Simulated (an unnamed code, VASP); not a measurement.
# Cross-check of TaSe2 between VASP and the unnamed code

One calculation is typed for both programs; each brings its own data sets. How far apart do they land? The cell is taken from a series of runs on this material, whose earlier steps may have relaxed, scaled, displaced or heated it; both programs get it as it stands.

Main program and level: unnamed code; plane waves, with VASP 6.6.1 beside it; PBEsol.

## (1) The starting structure

It takes space group P6_3/mmc (No. 194, hexagonal). Conventional cell: a = 3.419 Å, b = 3.419 Å, c = 12.677 Å, α = 90.00°, β = 90.00°, γ = 120.00°. Ta has 6 Se at 2.58 Å nearest. Se has 3 Ta at 2.58 Å nearest. Farther neighbours and most contacts between anions are not listed.

## (2) the unnamed code: relaxation of cell and atoms, PBEsol

The unnamed code runs on its PAW soft_1 files.

The relaxed volume is the usual yardstick between codes: in a stiff, nearly cubic crystal its relative difference is about their pressure difference at one cell divided by the bulk modulus.

Contents of input.yaml:

```yaml
crystal:
  lattice:
    - [3.4187278804, 0.0, 0.0]
    - [-1.7093639402, 2.9607051931, 0.0]
    - [0.0, 0.0, 12.6767429173]
  atoms:
    - { symbol: Ta, position: [0.0, 0.0, 0.25] }
    - { symbol: Ta, position: [0.0, 0.0, 0.75] }
    - { symbol: Se, position: [0.3333333333, 0.6666666667, 0.1183715663] }
    - { symbol: Se, position: [0.6666666667, 0.3333333333, 0.6183715663] }
    - { symbol: Se, position: [0.3333333333, 0.6666666667, 0.3816284337] }
    - { symbol: Se, position: [0.6666666667, 0.3333333333, 0.8816284337] }
kpoints:
  mp_grid: { grid: [9, 9, 2] }
hamiltonian:
  xc: pbesol
  pseudopotentials: { kind: paw, paw: { folder: soft_1 }, xc_functional: pbe }
scf:
  occupations: { method: methfessel_paxton, width: 0.2 }
output:
  forces: true
  stress: true
  eigenvalues: true
relax:
  adjacent_minimum: "off"
  f_tol: 0.001
  max_steps: 60
  cell: { stress_tol: 0.01 }
```

Command:

```
dft run input.yaml --threads 8 --pin off --max-ram 20480MiB --backend cpu --events-out ev --progress --plain --runs-dir out
```

Numbers of over 12 decimals in the logs are rounded to 6 here.

Log:

```text
Engine: dft, aarch64-unknown-linux-gnu
Pseudopotentials: kind: paw
Pseudopotential: Ta, paw, valence charge 13, recommended cutoff 420 eV (normal), soft_1/Ta.paw
Pseudopotential: Se, paw, valence charge 16, recommended cutoff 420 eV (normal), soft_1/Se.paw
Functional definition: PBEsol
  exchange = pbesol_x
  correlation = pbesol_c
Crystal: 6 atoms, lattice volume = 128.312 Å³
Basis set: ecut = 420 eV, 2491 PW (Γ), exchange–correlation on 48×48×180 points (8 copies of the dense FFT grid, shifted against one another)
Bands: 54, of which v1, the nominal top of the filled ones, is band 45 counted from 1 (44 counted from 0)
Symmetry: 24 space group operations
Space group: P63/mmc (ITA 194), of the structure as read, at distance tolerance 5.0e-5 Å
k-points: 24 of 162
Non-local potential: Ta, projectors of the file, l = 0: 3, l = 1: 2, l = 2: 2, l = 3: 1
Non-local potential: Se, projectors of the file, l = 0: 2, l = 1: 2, l = 2: 3, l = 3: 1
PAW form: soft (Blöchl's): semilocal exchange-correlation on the pseudo side does not see the compensation charge
PAW frozen core: Ta, regenerated for the run's functional, and the local potential with it (the file was generated under x = pbe(κ = 0.804, μ = 0.219515), c = pbe(β = 0.066725))
PAW frozen core: Se, regenerated for the run's functional, and the local potential with it (the file was generated under x = pbe(κ = 0.804, μ = 0.219515), c = pbe(β = 0.066725))
PAW one-centre angular grid: Ta, 590 points (default); XC on 64 Gauss nodes
PAW one-centre angular grid: Se, 590 points (default); XC on 64 Gauss nodes
Initial density: superposition of atomic densities (chi_scale 0.1, normalization cell, long waves kept (reshape's long-wave potential 0.12 eV rms))
Initial wavefunctions: pseudopotential atomic-orbital guess
Functional: x = pbesol(κ = 0.804, μ = 0.123457), c = pbesol(β = 0.046)
SCF iter   1: F=—  HF=-41325.865750 eV  |F-HF|=—  |Δ(HF+E_count)|=         —  Δρ=1.08e-1  dr2=6.91e1  ethr=3.10e-3  ⟨swp⟩=5.7  Hψ=4669  notcnv=0
preconditioner: auto → LDOS  [metal: Δε(μ)=0.065 eV  Ē_g=7.811 eV  σ=0.200 eV  W_gap=0.27  n_scr=40 (ndim 8)  ℏωp=19.1 eV  f_vac=0.013  D(μ)=4.55/eV (n_scr^D=40)  β→1.0]
SCF iter   2: F=—  HF=-41317.229428 eV  |F-HF|=—  |Δ(HF+E_count)|=    8.64e0  S|Δr|=    0.00e0  Δρ=3.41e-2  dr2=3.01e0  ethr=3.10e-3  ⟨swp⟩=4.0  Hψ=2905  notcnv=0  defer=63
SCF iter   3: F=—  HF=-41316.742022 eV  |F-HF|=—  |Δ(HF+E_count)|=   4.87e-1  S|Δr|=    0.00e0  Δρ=7.71e-3  dr2=9.26e-2  ethr=3.10e-3  ⟨swp⟩=2.4  Hψ=2000  notcnv=0  defer=63
SCF iter   4: F=—  HF=-41316.709918 eV  |F-HF|=—  |Δ(HF+E_count)|=   3.21e-2  S|Δr|=    0.00e0  Δρ=1.54e-3  dr2=1.93e-3  ethr=1.03e-4  ⟨swp⟩=2.0  Hψ=2377  notcnv=0  defer=63
SCF iter   5: F=—  HF=-41316.710129 eV  |F-HF|=—  |Δ(HF+E_count)|=   2.12e-4  S|Δr|=    0.00e0  Δρ=3.80e-4  dr2=2.79e-4  ethr=2.15e-6  ⟨swp⟩=2.0  Hψ=2263  notcnv=0  defer=63
SCF iter   6: F=—  HF=-41316.710129 eV  |F-HF|=—  |Δ(HF+E_count)|=   6.02e-7  S|Δr|=    0.00e0  Δρ=1.23e-4  dr2=3.22e-5  ethr=3.10e-7  ⟨swp⟩=2.0  Hψ=2196  notcnv=0  defer=63
SCF iter   7: F=—  HF=-41316.710117 eV  |F-HF|=—  |Δ(HF+E_count)|=   1.18e-5  S|Δr|=    0.00e0  Δρ=4.16e-5  dr2=3.15e-6  ethr=3.58e-8  ⟨swp⟩=2.8  Hψ=2253  notcnv=0  defer=63
SCF iter   8: F=—  HF=-41316.710117 eV  |F-HF|=—  |Δ(HF+E_count)|=   3.08e-7  S|Δr|=    0.00e0  Δρ=1.07e-5  dr2=1.28e-7  ethr=3.50e-9  ⟨swp⟩=2.9  Hψ=2371  notcnv=0  defer=63
SCF iter   9: F=-41316.710117 eV  HF=-41316.710117 eV  |F-HF|=1.31e-10  |Δ(HF+E_count)|=  8.08e-10  S|Δr|=    0.00e0  Δρ=1.84e-6  dr2=2.71e-9  ethr=1.11e-10  ⟨swp⟩=10.6  Hψ=5866  notcnv=0
SCF 1 converged in 9 iterations: F = -41316.710117 eV  dr2 = 2.71e-9
  greatest PAW one-centre occupation: 1.000 electrons in one spin orbital (limit 2), on the Se atom at site 5 (counted from 0), in its partial waves of l = 2
relax step   1: F+E_penalty+E_count = -41316.71011663 eV  Δ(F+E_penalty+E_count) = +0.000e0 eV  max|allowed force component| = 3.986e-3 eV/Å  Δτ_max = 0.0000 Å  P = -0.016 GPa  Ω = 128.312 Å³  (9 SCF iters, dr2 threshold 1.00e-7 eV, accepted)
[...]
relax step   5: F+E_penalty+E_count = -41316.71016037 eV  Δ(F+E_penalty+E_count) = -4.319e-6 eV  max|allowed force component| = 1.128e-3 eV/Å  Δτ_max = 0.0002 Å  P = +0.007 GPa  Ω = 128.134 Å³  energy of the carried Pulay correction = +2.578e-5 eV  (5 SCF iters, dr2 threshold 3.94e-10 eV, accepted)
[...]
relax step   6: F+E_penalty+E_count = -41316.71016019 eV  Δ(F+E_penalty+E_count) = +1.876e-7 eV  max|allowed force component| = 3.042e-6 eV/Å  Δτ_max = 0.0001 Å  P = +0.000 GPa  Ω = 128.136 Å³  energy of the carried Pulay correction = +2.539e-5 eV  (5 SCF iters, dr2 threshold 7.96e-11 eV, accepted)
[...]
relax step   7: F+E_penalty+E_count = -41316.71012490 eV  Δ(F+E_penalty+E_count) = +3.529e-5 eV  max|allowed force component| = 6.483e-6 eV/Å  Δτ_max = 0.0000 Å  P = +0.000 GPa  Ω = 128.136 Å³  stress off target by 7.83e-4 GPa  SCF on the basis re-selected at this cell (its energy is not comparable with the rows above)  (5 SCF iters)
basis re-selected at this cell: Δ(F+E_penalty+E_count) = +3.529e-5 eV, ΔP = +0.000 GPa vs the last step (what re-selecting the basis moved, of the pressure what is left beyond the Pulay correction that the steps carried, after the strain that the cell walked since its last selection, with what the two solves' SCF thresholds leave and, on support functions, any second-order correction that the steps lacked; it is no m [...]
SCF converged after 5 iterations
Stability not checked: this state was not tested for a lower state beside it, because cold or Methfessel-Paxton smearing, or corrected tetrahedra, fill the levels in a way that the test cannot read (fill_not_monotonic; see scf.lower_state_search)
Free energy (F): -41316.710125 eV
Harris-Foulkes:  -41316.710125 eV  (|F-HF|=7.28e-12)
Internal energy: -41316.704390 eV  (E = F + TS)
E sigma→0 (E₀):  -41316.708691 eV
Entropy (-TS):   -0.005735 eV (-0.956 meV/atom)
Fermi energy:    11.123715 eV
Step filling:    the computed levels leave a gap of 0.0131 eV = 0.1 smearing widths at the electron count; against every level under it full and every level over it empty, smearing changes F+E_penalty+E_count by -0.609 meV and its σ→0 estimate by +0.825 meV
--- Per-component energies (eV) ---
  E_band       = -1749.117569
  E_kinetic    = 1231.399678
  E_local      = -11858.444244  (includes V_loc(G=0)·N_el)
  E_nonlocal   = -1428.274218
  E_hartree    = 6051.857107
  E_xc         = -977.246626
  E_vxc        = -830.115441  (∫ρ·V_xc dr)
  E_paw        = -24708.059037  (= ΣΔE_a)
  E_vpaw       = -967.396227  (= ΣTr[D̂ρ^β])
  E_aug_tail   = -0.001309  (compensation charges beyond the density's cutoff)
  E_ewald      = -9632.396974
  E_core_change = 4.461233  (= ΣΔE_core)
  E_smearing   = -0.005735  (= −TS)
  E_closure    = 0.000000  (closes the sum)
  Σ components = -41316.710125   (vs F -41316.710125, Δ=0.00e0)
--- Forces (eV/Å), atoms counted from 1 ---
  atom   1  Ta    -0.00000000    -0.00000000     0.00000000
  atom   2  Ta     0.00000000     0.00000000     0.00000000
  atom   3  Se     0.00000000    -0.00000000    -0.00000648
  atom   4  Se    -0.00000000     0.00000000    -0.00000648
  atom   5  Se    -0.00000000    -0.00000000     0.00000648
  atom   6  Se    -0.00000000     0.00000000     0.00000648
  max |Σ_I F_I| component: 3.47e-18 eV/Å
--- Stress (GPa, compression-positive) ---
       -0.000301      -0.000000      -0.000000
       -0.000000      -0.000301      -0.000000
       -0.000000      -0.000000       0.000783
  P = ⅓ Tr σ = 0.0001 GPa (0.001 kbar)
--- Band table (eV; the first three rows and the last of 24) ---
  k-point 0: bands = [... 41 lower, 10.2893, 10.2893, 11.0611, 11.3309, 12.4433, 14.2554, 14.2554, 14.4106, ... 5 higher]
  k-point 1: bands = [... 41 lower, 10.2661, 10.2661, 10.2661, 12.2015, 12.2015, 14.3085, 14.3085, 14.3085, ... 5 higher]
  k-point 2: bands = [... 41 lower, 10.0257, 10.0463, 11.0474, 11.3122, 12.0494, 13.8986, 14.1638, 14.1993, ... 5 higher]
  k-point 23: bands = [... 41 lower, 8.2721, 9.2748, 9.2748, 11.8344, 11.8344, 13.3471, 13.3471, 14.4895, ... 5 higher]
--- Relaxed structure (6 steps of the walk, 5 accepted, 1 SCFs on fresh bases) ---
  F+E_penalty+E_count = -41316.71012490 eV   max|allowed force component| = 6.483e-6 eV/Å   (the final SCF, on the basis selected at the relaxed cell)
  cell:  # Å, volume = 128.1363 Å³
    - [3.418273, 0.0, 0.0]
    - [-1.709136, 2.960311, 0.0]
    - [0.0, 0.0, 12.662757]
  atoms:
    - { symbol: Ta, position: [0, 0, 0.25] }
    - { symbol: Ta, position: [0, 0, 0.750000] }
    - { symbol: Se, position: [0.333333, 0.666667, 0.118205] }
    - { symbol: Se, position: [0.666667, 0.333333, 0.618205] }
    - { symbol: Se, position: [0.333333, 0.666667, 0.381795] }
    - { symbol: Se, position: [0.666667, 0.333333, 0.881795] }
```

Wall time 10 s (8 threads of Arm Neoverse V1, shared host); peak memory 0.7 GiB.

The column dr2 measures how far the density is from self-consistency, as an energy; F and HF (Harris–Foulkes) agree once it is small.

## (3) VASP: relaxation of cell and atoms, PBEsol

The same cell, functional, mesh and smearing now go to VASP, with its own data sets.

Lines of VASP's logs that name or quote its potential files are left out.

Contents of INCAR:

```
SYSTEM = TaSe2
PREC = Accurate
ENCUT = 500
EDIFF = 1E-07
NELM = 120
ISMEAR = 1
SIGMA = 0.2
LREAL = .FALSE.
ALGO = Normal
GGA = PS
NBANDS = 29
LASPH = .TRUE.
LORBIT = 11
LWAVE = .FALSE.
LCHARG = .FALSE.
ISIF = 3
IBRION = 2
NSW = 80
EDIFFG = -0.005
GGA_COMPAT = .FALSE.
NELMIN = 4
KPAR = 2
```

Contents of POSCAR:

```
TaSe2
1.0
    3.4187280000      0.0000000000      0.0000000000
   -1.7093640000      2.9607050000      0.0000000000
    0.0000000000      0.0000000000     12.6767430000
Ta Se
2 4
Direct
    0.0000000000      0.0000000000      0.2500000000
    0.0000000000      0.0000000000      0.7500000000
    0.3333333333      0.6666666667      0.1183715525
    0.6666666667      0.3333333333      0.6183715526
    0.3333333333      0.6666666667      0.3816284474
    0.6666666667      0.3333333333      0.8816284474
```

Contents of KPOINTS:

```
Automatic mesh
0
Gamma
9 9 2
0 0 0
```

Potentials, in the order of the species: Ta_pv and Se (PBE family, release 64).

Command:

```
mpirun -np 2 vasp_std
```

Log:

```text
[banner, memory and clock lines left out]
running    2 mpi-ranks, on    1 nodes
 distrk:  each k-point on    1 cores,    2 groups
 distr:  one band on    1 cores,    1 groups

 POSCAR found type information on POSCAR TaSe
 POSCAR found :  2 types and       6 ions
|                                                                             |
|               ----> ADVICE to this user running VASP <----                  |
|                                                                             |
|     You enforced a specific xc type in the INCAR file but a different       |
|     [... a line on the potential file left out ...]
|     I HOPE YOU KNOW WHAT YOU ARE DOING!                                     |
|                                                                             |

 LDA part: xc-table for (Slater+PW92), standard interpolation
 POSCAR, INCAR and KPOINTS ok, starting setup
 FFT: planning ... GRIDC
 FFT: planning ... GRID_SOFT
 FFT: planning ... GRID
 WAVECAR not read
 entering main loop
       N       E                     dE             d eps       ncg     rms          rms(c)
DAV:   1     0.332975484145E+03    0.33298E+03   -0.22763E+04  1464   0.142E+03
DAV:   2    -0.274791910351E+02   -0.36045E+03   -0.35137E+03  1714   0.335E+02
DAV:   3    -0.472198565756E+02   -0.19741E+02   -0.19352E+02  1757   0.714E+01
DAV:   4    -0.476448570705E+02   -0.42500E+00   -0.42167E+00  1728   0.100E+01
DAV:   5    -0.476529108511E+02   -0.80538E-02   -0.80413E-02  1769   0.131E+00    0.224E+01
DAV:   6    -0.458128111503E+02    0.18401E+01   -0.83614E+00  1680   0.147E+01    0.105E+01
DAV:   7    -0.456011132363E+02    0.21170E+00   -0.26088E+00  1690   0.662E+00    0.398E+00
DAV:   8    -0.454997160657E+02    0.10140E+00   -0.41412E-01  1805   0.354E+00    0.695E-01
DAV:   9    -0.454988422674E+02    0.87380E-03   -0.31563E-02  1768   0.845E-01    0.308E-01
DAV:  10    -0.454979735808E+02    0.86869E-03   -0.12612E-02  1840   0.619E-01    0.137E-01
DAV:  11    -0.454977900392E+02    0.18354E-03   -0.22510E-03  1730   0.245E-01    0.668E-02
DAV:  12    -0.454977770670E+02    0.12972E-04   -0.18055E-04  1847   0.777E-02    0.222E-02
DAV:  13    -0.454977840872E+02   -0.70201E-05   -0.11831E-05  1631   0.205E-02    0.389E-03
DAV:  14    -0.454977840044E+02    0.82797E-07   -0.92336E-07  1793   0.426E-03
   1 F= -.45497784E+02 E0= -.45495839E+02  d E =-.454978E+02
[...]
2 F= -.45497074E+02 E0= -.45495026E+02  d E =0.709925E-03
[...]
3 F= -.45498097E+02 E0= -.45496115E+02  d E =-.313030E-03
[...]
4 F= -.45498097E+02 E0= -.45496114E+02  d E =-.312956E-03
 curvature:  -0.18 expect dE=-0.189E-05 dE for cont linesearch -0.176E-07
 ZBRENT: accuracy reached
 trial: gam= 0.01329 g(F)=  0.657E-05 g(S)=  0.390E-05 ort =-0.132E-04 (trialstep = 0.872E+00)
 search vector abs. value=  0.104E-04
 bond charge predicted
       N       E                     dE             d eps       ncg     rms          rms(c)
DAV:   1    -0.454981130718E+02   -0.16073E-04   -0.55523E-04  1492   0.142E-01    0.161E-02
DAV:   2    -0.454981070511E+02    0.60207E-05   -0.30890E-05  1492   0.337E-02    0.801E-03
DAV:   3    -0.454981055650E+02    0.14861E-05   -0.27383E-06  1598   0.868E-03    0.321E-03
DAV:   4    -0.454981052731E+02    0.29191E-06   -0.10704E-06  1562   0.555E-03    0.202E-03
DAV:   5    -0.454981053633E+02   -0.90264E-07   -0.48311E-08   871   0.147E-03
   5 F= -.45498105E+02 E0= -.45496116E+02  d E =-.840291E-05
 ZBRENT: can't locate minimum, use default step
 trial-energy change:   -0.000008  1 .order   -0.000009   -0.000009   -0.000008
 step:   3.4897(harm=  9.7044)  dis= 0.00110  next Energy=   -45.498147 (dE=-0.500E-04)
 reached required accuracy - stopping structural energy minimisation
```

[end of part 1 of 2]

[Lines on the potential files, build, host, timing and source positions are cut from VASP's logs without a mark.]

[Logs are printed without paths, hosts, clocks, repeated set-up lines and the standing remarks that a program may print on its own settings, such as how far it seeks lower states.]

[Hosts, paths, dates, database ids (printed as entryN), source tags and the programs' standing remarks are cut or masked in the printed files.]

[VASP runs that did not converge can be left out without a line of their own.]
